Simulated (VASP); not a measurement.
# TlIn (R-3m) in VASP: a series of runs, part 2 of 2

VASP 6.6.1. The steps go on from the part before.

**3. Single point, PBEsol (biaxial strain in the a-b plane: -2.0 %, then relaxed in part)**

INCAR reads:

```
SYSTEM = TlIn
ALGO = Fast ; EDIFF = 1E-7
ENCUT = 520 ; GGA = PS
ISIF = 2 ; ISMEAR = 0
LASPH = .True. ; LCHARG = .False.
LREAL = .False. ; LWAVE = .False.
NBANDS = 48 ; NELM = 100
PREC = Accurate ; SIGMA = 0.1
```

KPOINTS reads:

```
k-points
0
Gamma
  12 12 2
  0 0 0
```

POSCAR reads:

```
TlIn
1.0
    3.2947901431      0.0000000000      0.0000000000
   -1.6473950716      2.8533719641      0.0000000000
    0.0000000000      0.0000000000     16.7709912759
Tl In
3 3
Direct
    0.6666666667      0.3333333333      0.8333333333
    0.3333333333      0.6666666667      0.1666666667
    0.0000000000      0.0000000000      0.5000000000
    0.0000000000      0.0000000000      0.0000000000
    0.6666666667      0.3333333333      0.3333333333
    0.3333333333      0.6666666667      0.6666666667
```

Potentials or basis: VASP PAW PBE potentials, release 64 (Tl_d, In_d).

Started as:

```bash
> cat potpaw_PBE.64/Tl_d/POTCAR potpaw_PBE.64/In_d/POTCAR > POTCAR
> mpirun -np 1 vasp_std > vasp.out
```

OUTCAR:

```text
SYSTEM = TlIn
   EDIFF = 1E-7
   ENCUT = 520
   GGA = PS
   ISIF = 2
   ISMEAR = 0
   LASPH = .True.
   LREAL = .False.
   NELM = 100
   PREC = Accurate

 ion  position               nearest neighbor table
   1  0.667  0.333  0.833-   6 3.38   6 3.38   6 3.38   4 3.38   4 3.38   4 3.38
   2  0.333  0.667  0.167-   5 3.38   5 3.38   5 3.38   4 3.38   4 3.38   4 3.38
   3  0.000  0.000  0.500-   5 3.38   6 3.38   5 3.38   6 3.38   5 3.38   6 3.38
   4  0.000  0.000  0.000-   1 3.38   2 3.38   1 3.38   2 3.38   1 3.38   2 3.38
   5  0.667  0.333  0.333-   2 3.38   2 3.38   2 3.38   3 3.38   3 3.38   3 3.38
   6  0.333  0.667  0.667-   1 3.38   1 3.38   1 3.38   3 3.38   3 3.38   3 3.38

  LATTYP: Found a hexagonal cell.
 ALAT       =     3.2947901431
 C/A-ratio  =     5.0901546221

  Lattice vectors:

 A1 = (   3.2947901431,   0.0000000000,   0.0000000000)
 A2 = (  -1.6473950716,   2.8533719641,   0.0000000000)
 A3 = (   0.0000000000,   0.0000000000,  16.7709912759)

Analysis of symmetry for initial positions (statically):
=====================================================================
 Subroutine PRICEL returns following result:

  LATTYP: Found a trigonal (rhomboedric) cell.
 ALAT       =     5.9051114842
 COS(alpha) =     0.8443427625

  Lattice vectors:

 A1 = (   1.6473950719,  -0.9511239882,  -5.5903304264)
 A2 = (  -1.6473950722,  -0.9511239877,  -5.5903304231)
 A3 = (   0.0000000003,   1.9022479759,  -5.5903304264)

   3 primitive cells build up your supercell.

 Routine SETGRP: Setting up the symmetry group for a
 hexagonal supercell.

 Subroutine GETGRP returns: Found 12 space group operations
 (whereof 12 operations were pure point group operations)
 out of a pool of 24 trial point group operations.

The static configuration has the point symmetry D_3d.

Analysis of symmetry for dynamics (positions and initial velocities):
[... 143 lines left out ...]
  volume/ion in A,a.u.               =      26.28       177.33
  Fermi-wavevector in a.u.,A,eV,Ry     =   1.294766  2.446754 22.809078  1.676420
  Thomas-Fermi vector in A             =   2.426328
   LORBIT       =      0    0 simple, 1 ext, 2 COOP (PROOUT), +10 PAW based schemes
   GGA     = PS    functional components
   LHFCALC =     F    Hartree Fock is set to
   AEXX    =    0.0000 exact exchange contribution
   IVDW    =     0    specifies the selected vdW correction
   LEPSILON=     F    determine dielectric tensor
   LRPA    =     F    only Hartree local field effects (RPA)
 non-spin polarized calculation
 RMM-DIIS sequential band-by-band and
 Gauss-broadening in eV      SIGMA  =   0.10
  energy-cutoff  :      520.00
  volume of cell :      157.67
 maximum number of plane-waves:      4276
 NGX is ok and might be reduce to    28
   NGX = 13   NGY = 13   NGZ = 63

 number of electron      78.0000023 magnetization

 Free energy of the ion-electron system (eV)
  ---------------------------------------------------
  ext. energy  EPLUGINS =         0.00000000
  ---------------------------------------------------
  free energy    TOTEN  =       -16.71048212 eV

  energy without entropy =      -16.69423814  energy(sigma->0) =      -16.70236013

 E-fermi :   7.3358     XC(G=0): -10.5894

 val. band max:        7.2980714282   @ k =   0.3333   0.3333   0.0000
 cond. band min:       7.3415997288   @ k =   0.3333   0.0833   0.5000
 fundamental gap:      0.0435283006
 Fermi energy:         7.3357745767

 k-point     1 :       0.0000    0.0000    0.0000
  band No.  band energies     occupation
      1      -7.3011      2.00000
      2      -7.2925      2.00000
      3      -7.2925      2.00000
      4      -7.2004      2.00000
      5      -7.2004      2.00000
      6      -7.1989      2.00000
[... 1213 lines left out ...]
     47      12.6430      0.00000
     48      12.6751      0.00000

 [... further k-points ...]

------------------------ aborting loop because EDIFF is reached ----------------------------------------

  FORCE on cell =-STRESS in cart. coord.  units (eV):
  Direction    XX          YY          ZZ          XY          YZ          ZX
  --------------------------------------------------------------------------------------
  -------------------------------------------------------------------------------------
  Total        1.9320401      1.9320401     -0.0460689     -0.0000000     -0.0000000      0.0000000
  in kB       19.6327821     19.6327821     -0.4681380     -0.0000000     -0.0000000      0.0000000
  external PRESSURE =      12.9324754 kB  Pullay stress =       0.0000000 kB

 VOLUME and BASIS-vectors are now :
 -----------------------------------------------------------------------------
  energy-cutoff  :      520.00
  volume of cell :      157.67
      direct lattice vectors                 reciprocal lattice vectors
     3.294790143  0.000000000  0.000000000     0.303509467  0.175231272  0.000000000
    -1.647395072  2.853371964  0.000000000     0.000000000  0.350462545  0.000000000
     0.000000000  0.000000000 16.770991276     0.000000000  0.000000000  0.059626768

 POSITION                                       TOTAL-FORCE (eV/Angst)
 -----------------------------------------------------------------------------------
      1.64740      0.95112     13.97583         0.000000     -0.000000     -0.000000
     -0.00000      1.90225      2.79517         0.000000      0.000000      0.000000
      0.00000      0.00000      8.38550        -0.000000      0.000000      0.000000
      0.00000      0.00000      0.00000        -0.000000      0.000000      0.000000
      1.64740      0.95112      5.59033         0.000000     -0.000000      0.000000
     -0.00000      1.90225     11.18066         0.000000      0.000000      0.000000
 -----------------------------------------------------------------------------------
    total drift:                               -0.000000      0.000000      0.000000

  FREE ENERGIE OF THE ION-ELECTRON SYSTEM (eV)
  ---------------------------------------------------
  free  energy   TOTEN  =       -16.7104821222 eV

  energy  without entropy=      -16.6942381380  energy(sigma->0) =      -16.70236013
```

stdout:

```text
POSCAR found type information on POSCAR TlIn
 POSCAR found :  2 types and       6 ions
 scaLAPACK will be used
 -----------------------------------------------------------------------------
|                                                                             |
|                                                                             |
|     You enforced a specific xc type in the INCAR file but a different       |
|     I HOPE YOU KNOW WHAT YOU ARE DOING!                                     |
|                                                                             |
 -----------------------------------------------------------------------------

 LDA part: xc-table for (Slater+PW92), standard interpolation
 POSCAR, INCAR and KPOINTS ok, starting setup
 FFT: planning ... GRIDC
 FFT: planning ... GRID_SOFT
 FFT: planning ... GRID
 WAVECAR not read
 entering main loop
```

Run time: 7 min. Hardware: 1 thread of Intel Xeon Platinum 8259CL at 2.50GHz (Skylake/Cascade Lake), shared host; peak memory 0.44 GiB.

What came out:

| Item | Value |
| --- | --- |
| Free energy | -16.7105 eV |
| Pressure | 1.3 GPa |
| Band gap on the k mesh | zero (bands 39 and 40 overlap by 4.90 eV) |

Caveat: the cell differs from its parent crystal (biaxial strain in the a-b plane: -2.0 %, then relaxed in part); the PAW data sets were made with another functional, which shifts forces and pressure a little; spin-orbit coupling is left out, which moves the levels of the heavy elements.

**4. Single point, PBEsol (biaxial strain in the a-b plane: +2.0 %, then relaxed in part)**

INCAR reads:

```
  ALGO = Fast
  EDIFF = 1E-6
  ENCUT = 520
  GGA = PS
  ISIF = 2
  ISMEAR = 0
  LASPH = T
  LCHARG = F
  LREAL = F
  LWAVE = F
  NBANDS = 48
  NELM = 60
  PREC = Accurate
  SIGMA = 0.1
```

KPOINTS reads:

```
k-points
0
Gamma
  12 12 2
```

POSCAR, as its differences from that of step 3:

```diff
@@ -2,5 +2,5 @@
 1.0
-    3.2947901431      0.0000000000      0.0000000000
-   -1.6473950716      2.8533719641      0.0000000000
-    0.0000000000      0.0000000000     16.7709912759
+    3.4292713735      0.0000000000      0.0000000000
+   -1.7146356867      2.9698361259      0.0000000000
+    0.0000000000      0.0000000000     16.2157043286
 Tl In
```

Started as:

```bash
> cat potpaw_PBE.64/Tl_d/POTCAR potpaw_PBE.64/In_d/POTCAR > POTCAR
> mpirun -np 1 vasp_std > vasp.out
```

Wall time 6.2 min (1 thread of Intel Xeon Platinum 8259CL at 2.50GHz (Skylake/Cascade Lake), shared host); peak memory 0.44 GiB.

Results (log left out):

```yaml
Free_energy: -16.7482 eV
Pressure: -0.8 GPa
Band_gap_on_the_k_mesh: zero (bands 39 and 40 overlap by 5.37 eV)
```

Stress tensor (GPa, compression positive):
```
-1.08  0.00  0.00
 0.00 -1.08  0.00
 0.00  0.00 -0.09
```

Levels at points of the mesh, in eV from the Fermi level:
```tsv
k point	band 36	band 37	band 38	band 39	band 40	band 41	band 42	band 43
(0.00, 0.00, 0.00)	-4.29	-2.94	1.01	1.01	6.55	6.55	7.87	7.87
(0.50, 0.00, 0.00)	-3.10	-2.52	-1.94	-1.69	-1.69	0.34	0.34	2.25
(0.00, 0.00, 0.50)	-5.55	-1.36	-1.36	3.59	3.77	7.98	7.98	7.98
(0.50, 0.00, 0.50)	-3.40	-2.66	-2.66	-0.84	-0.84	-0.53	-0.30	3.33
```

Caveat: the cell differs from its parent crystal (biaxial strain in the a-b plane: +2.0 %, then relaxed in part); the PAW data sets were made with another functional, which shifts forces and pressure a little; spin-orbit coupling is left out, which moves the levels of the heavy elements.

**5. Single point, PBEsol (biaxial strain in the a-b plane: +2.0 %)**

INCAR reads:

```
SYSTEM = TlIn
PREC     = Accurate       ! precision mode
ENCUT    = 520            ! plane-wave cutoff, eV
EDIFF    = 1E-6           ! SCF threshold, eV
ISMEAR   = 0              ! smearing method
SIGMA    = 0.1            ! smearing width, eV
LREAL    = .False.        ! projectors in reciprocal space
LASPH    = .True.         ! aspherical terms in the spheres
NELM     = 100            ! most SCF steps
ALGO     = Fast           ! electronic algorithm
ISIF     = 2              ! what is computed and relaxed
LWAVE    = .False.        ! write WAVECAR
LCHARG   = .False.        ! write CHGCAR
GGA      = PS             ! functional
NBANDS   = 48             ! bands
```

KPOINTS reads:

```
Automatic mesh
0
Gamma
  12 12 2
  0 0 0
```

POSCAR, as its differences from that of step 4:

```diff
@@ -4,3 +4,3 @@
    -1.7146356867      2.9698361259      0.0000000000
-    0.0000000000      0.0000000000     16.2157043286
+    0.0000000000      0.0000000000     16.3372184026
 Tl In
```

Started as:

```bash
> cat potpaw_PBE.64/Tl_d/POTCAR potpaw_PBE.64/In_d/POTCAR > POTCAR
> mpirun -np 1 vasp_std > vasp.out
```

It took 5.9 min on 1 thread of Intel Xeon Platinum 8259CL at 2.50GHz (Skylake/Cascade Lake), shared host; peak memory 0.44 GiB.

It converged, with:

```
Free energy            : -16.7464 eV
Pressure               : -1.0 GPa
Band gap on the k mesh : zero (bands 39 and 40 overlap by 5.26 eV)
```

Stress tensor (GPa, compression positive):
```
-1.19  0.00  0.00
 0.00 -1.19  0.00
 0.00  0.00 -0.58
```

Levels at points of the mesh, in eV from the Fermi level:
```
           k point  band 35  band 36  band 37  band 38  band 39  band 40  band 41  band 42  band 43  band 44
(0.00, 0.00, 0.00)    -6.95    -4.37    -2.93     0.92     0.92     6.38     6.38     7.91     7.91     8.35
(0.50, 0.00, 0.00)    -4.08    -3.06    -2.53    -1.91    -1.69    -1.69     0.29     0.29     2.23     2.23
(0.00, 0.00, 0.50)    -5.57    -5.57    -1.42    -1.42     3.46     3.63     8.03     8.03     8.03     8.03
(0.50, 0.00, 0.50)    -3.38    -3.38    -2.63    -2.63    -0.85    -0.85    -0.56    -0.32     3.28     3.30
```

Caveat: the cell differs from its parent crystal (biaxial strain in the a-b plane: +2.0 %); the PAW data sets were made with another functional, which shifts forces and pressure a little; spin-orbit coupling is left out, which moves the levels of the heavy elements.

**6. Overview**

| cell | further INCAR settings | gap on the mesh (eV) | pressure (GPa) |
| --- | --- | --- | --- |
| a = 3.295, b = 3.295, c = 16.734 Å, angles 90.0, 90.0, 120.0°, 6 atoms | ALGO = Fast; EDIFF = 1e-06; NBANDS = 48 | none | 1.3 |
| a = 3.295, b = 3.295, c = 16.771 Å, angles 90.0, 90.0, 120.0°, 6 atoms | ALGO = Fast; EDIFF = 1e-07; NBANDS = 48 | none | 1.3 |
| a = 3.429, b = 3.429, c = 16.216 Å, angles 90.0, 90.0, 120.0°, 6 atoms | ALGO = Fast; EDIFF = 1e-06; NBANDS = 48 | none | -0.8 |
| a = 3.429, b = 3.429, c = 16.337 Å, angles 90.0, 90.0, 120.0°, 6 atoms | ALGO = Fast; EDIFF = 1e-06; NBANDS = 48 | none | -1.0 |

Alike in all rows: task single point; level PBEsol; potentials or basis VASP PAW PBE potentials, release 64 (Tl_d, In_d); no spin polarisation; k mesh 12 × 12 × 2; cutoff (eV) 520; smearing gaussian 0.1 eV.

Caveats: the PAW data sets were made with another functional, which shifts forces and pressure a little; spin-orbit coupling is left out, which moves the levels of the heavy elements.

Total energies depend on the potentials used, so only differences within one code and one set of settings carry meaning.

The gap in the log of VASP goes by the Fermi energy; the results here count the filled bands.